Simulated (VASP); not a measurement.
## VASP 6.6.1 run: CsCaBr3

INCAR

```
LASPH = .TRUE.
BMIX = 2
ENCUT = 520
IBRION = -1
LCHARG = .FALSE.
NSW = 0
SIGMA = 0.02
ISMEAR = -1
ISIF = 2
LREAL = .FALSE.
LWAVE = .FALSE.
GGA = PE
PREC = Accurate
NBANDS = 28
EDIFF = 1E-7
NELM = 78
```

KPOINTS

```
KPOINTS created by Atomic Simulation Environment
0
Gamma
6 6 6
0 0 0
```

POSCAR

```
Cs Ca Br
 1.0000000000000000
     6.0296242820000003    0.0000000000000000    0.0000000000000000
     0.0000000000000000    6.0296242820000003    0.0000000000000000
     0.0000000000000000    0.0000000000000000    6.0296242820000003
 Cs  Ca  Br
   1   1   3
Cartesian
  0.0000000000000000  0.0000000000000000  0.0000000000000000
  3.0148121410000002  3.0148121410000002  3.0148121410000002
  3.0148121410000002  0.0000000000000000  3.0148121410000002
  0.0000000000000000  3.0148121410000002  3.0148121410000002
  3.0148121410000002  3.0148121410000002  0.0000000000000000
```

The recommended PBE PAW datasets give the neutral cell 40 valence electrons.

Command

```
mpirun -np 1 vasp_std
```

OSZICAR

```
N       E                     dE             d eps       ncg     rms          rms(c)
DAV:   1     0.315774098409E+03    0.31577E+03   -0.17079E+04  1120   0.121E+03
DAV:   2     0.108116588869E+02   -0.30496E+03   -0.29762E+03  1548   0.259E+02
DAV:   3    -0.165576328700E+02   -0.27369E+02   -0.27296E+02  1492   0.749E+01
DAV:   4    -0.178612778869E+02   -0.13036E+01   -0.13009E+01  2032   0.129E+01
DAV:   5    -0.178792161158E+02   -0.17938E-01   -0.17937E-01  1572   0.112E+00    0.465E+00
DAV:   6    -0.176452391836E+02    0.23398E+00   -0.26058E-01  1328   0.191E+00    0.308E+00
DAV:   7    -0.174870643988E+02    0.15817E+00   -0.72772E-01  1456   0.325E+00    0.836E-01
DAV:   8    -0.175016062871E+02   -0.14542E-01   -0.76820E-02  1932   0.128E+00    0.412E-01
DAV:   9    -0.175030855021E+02   -0.14792E-02   -0.49107E-03  1440   0.386E-01    0.207E-01
DAV:  10    -0.175011804118E+02    0.19051E-02   -0.12429E-02  1380   0.529E-01    0.104E-01
DAV:  11    -0.175011896096E+02   -0.91978E-05   -0.39731E-03  2104   0.254E-01    0.567E-02
DAV:  12    -0.175011947859E+02   -0.51764E-05   -0.46337E-04  1484   0.119E-01    0.358E-02
DAV:  13    -0.175012729571E+02   -0.78171E-04   -0.13103E-04  2008   0.344E-02    0.172E-02
DAV:  14    -0.175012836317E+02   -0.10675E-04   -0.66602E-06  1784   0.123E-02    0.966E-03
DAV:  15    -0.175012922674E+02   -0.86357E-05   -0.12389E-05  1636   0.190E-02    0.166E-03
DAV:  16    -0.175012912120E+02    0.10554E-05   -0.15138E-06  2040   0.443E-03    0.170E-03
DAV:  17    -0.175012912249E+02   -0.12873E-07   -0.24811E-07  1368   0.319E-03
   1 F= -.17501291E+02 E0= -.17501291E+02  d E =-.839452E-11
```

Standard output (part)

```
POSCAR found type information on POSCAR CsCaBr
 POSCAR found :  3 types and       5 ions
 LDA part: xc-table for (Slater+PW92), standard interpolation
 POSCAR, INCAR and KPOINTS ok, starting setup
 WAVECAR not read
 entering main loop
```

From OUTCAR

```
k-points           NKPTS =     20   k-points in BZ     NKDIM =     20   number of bands    NBANDS=     28

   NELECT =      40.0000    total number of electrons

   dimension x,y,z NGX =    48 NGY =   48 NGZ =   48
   dimension x,y,z NGXF=    96 NGYF=   96 NGZF=   96

  energy-cutoff  :      520.00
  volume of cell :      219.22
      direct lattice vectors                 reciprocal lattice vectors
     6.029624282  0.000000000  0.000000000     0.165847813  0.000000000  0.000000000
     0.000000000  6.029624282  0.000000000     0.000000000  0.165847813  0.000000000
     0.000000000  0.000000000  6.029624282     0.000000000  0.000000000  0.165847813

 k-points in reciprocal lattice and weights: KPOINTS created by Atomic Simulation Env
   0.00000000  0.00000000  0.00000000       0.005
   0.16666667  0.00000000  0.00000000       0.028
   0.33333333  0.00000000  0.00000000       0.028
   0.50000000  0.00000000  0.00000000       0.014
   0.16666667  0.16666667  0.00000000       0.056
   0.33333333  0.16666667  0.00000000       0.111
   0.50000000  0.16666667  0.00000000       0.056
   0.33333333  0.33333333  0.00000000       0.056
   ...

 E-fermi :  -0.8903

 k-point     1 :       0.0000    0.0000    0.0000
  band No.  band energies     occupation
      1     -41.0428      2.00000
      2     -22.0212      2.00000
      3     -22.0212      2.00000
      4     -22.0212      2.00000
      5     -21.3096      2.00000
      6     -14.0668      2.00000
      7     -13.8584      2.00000
      8     -13.8584      2.00000
      9      -8.0883      2.00000
     10      -8.0883      2.00000
     11      -8.0883      2.00000
     12      -2.8302      2.00000
     13      -2.8302      2.00000
     14      -2.8302      2.00000
     15      -1.7605      2.00000
     16      -1.7605      2.00000
     17      -1.7605      2.00000
     18      -1.5950      2.00000
     19      -1.5950      2.00000
     20      -1.5950      2.00000
     21       2.6568      0.00000
     22       3.3165      0.00000
     23       3.3165      0.00000
     24       3.3165      0.00000
     25       4.0764      0.00000
     26       4.0764      0.00000
     27       4.4545      0.00000
     28       4.4555      0.00000

 k-point     2 :       0.1667    0.0000    0.0000
  band No.  band energies     occupation
      1     -41.0428      2.00000
      2     -22.0227      2.00000
      3     -22.0212      2.00000
      4     -22.0212      2.00000
      5     -21.3094      2.00000
      6     -14.0520      2.00000
      7     -13.8623      2.00000
      8     -13.8581      2.00000
      9      -8.0873      2.00000
     10      -8.0866      2.00000
     11      -8.0866      2.00000
     12      -2.8723      2.00000
     13      -2.8060      2.00000
     14      -2.8060      2.00000
     15      -1.8024      2.00000
     16      -1.8024      2.00000
     17      -1.7880      2.00000
     18      -1.7730      2.00000
     19      -1.6288      2.00000
     20      -1.6288      2.00000
     21       2.9454      0.00000
     22       3.3436      0.00000
     23       3.4817      0.00000
     24       3.4817      0.00000
     25       4.0909      0.00000
     26       4.2104      0.00000
     27       4.6135      0.00000
     28       4.6289      0.00000

 ...

  Total       -2.5976734     -2.5976734     -2.5976734      0.0000000      0.0000000     -0.0000000
  in kB      -18.9856022    -18.9856022    -18.9856022      0.0000000      0.0000000     -0.0000000
  external PRESSURE =     -18.9856022 kB  Pullay stress =       0.0000000 kB

 POSITION                                       TOTAL-FORCE (eV/Angst)
 -----------------------------------------------------------------------------------
      0.00000      0.00000      0.00000         0.000000      0.000000      0.000000
      3.01481      3.01481      3.01481         0.000000      0.000000      0.000000
      3.01481      0.00000      3.01481         0.000000      0.000000      0.000000
      0.00000      3.01481      3.01481         0.000000      0.000000      0.000000
      3.01481      3.01481      0.00000         0.000000      0.000000      0.000000
 -----------------------------------------------------------------------------------
    total drift:                                0.000000     -0.000000     -0.000000

  FREE ENERGIE OF THE ION-ELECTRON SYSTEM (eV)
  ---------------------------------------------------
  free  energy   TOTEN  =       -17.5012912249 eV

  energy  without entropy=      -17.5012912249  energy(sigma->0) =      -17.50129122
```

It converged. Results: gap between bands v and c on the k mesh 4.00 eV; least direct gap on the k mesh 4.25 eV; pressure -1.9 GPa. Band v is the last that the valence electrons fill when counted band by band, and c is the next.

On sound settings PBE gives a gap of 4.00 eV on its mesh and a pressure of -1.9 GPa for the intended cell.

The run took about 2.7 min on one core of a shared host (Intel Xeon Platinum 8488C) and held 0.39 GiB at most.
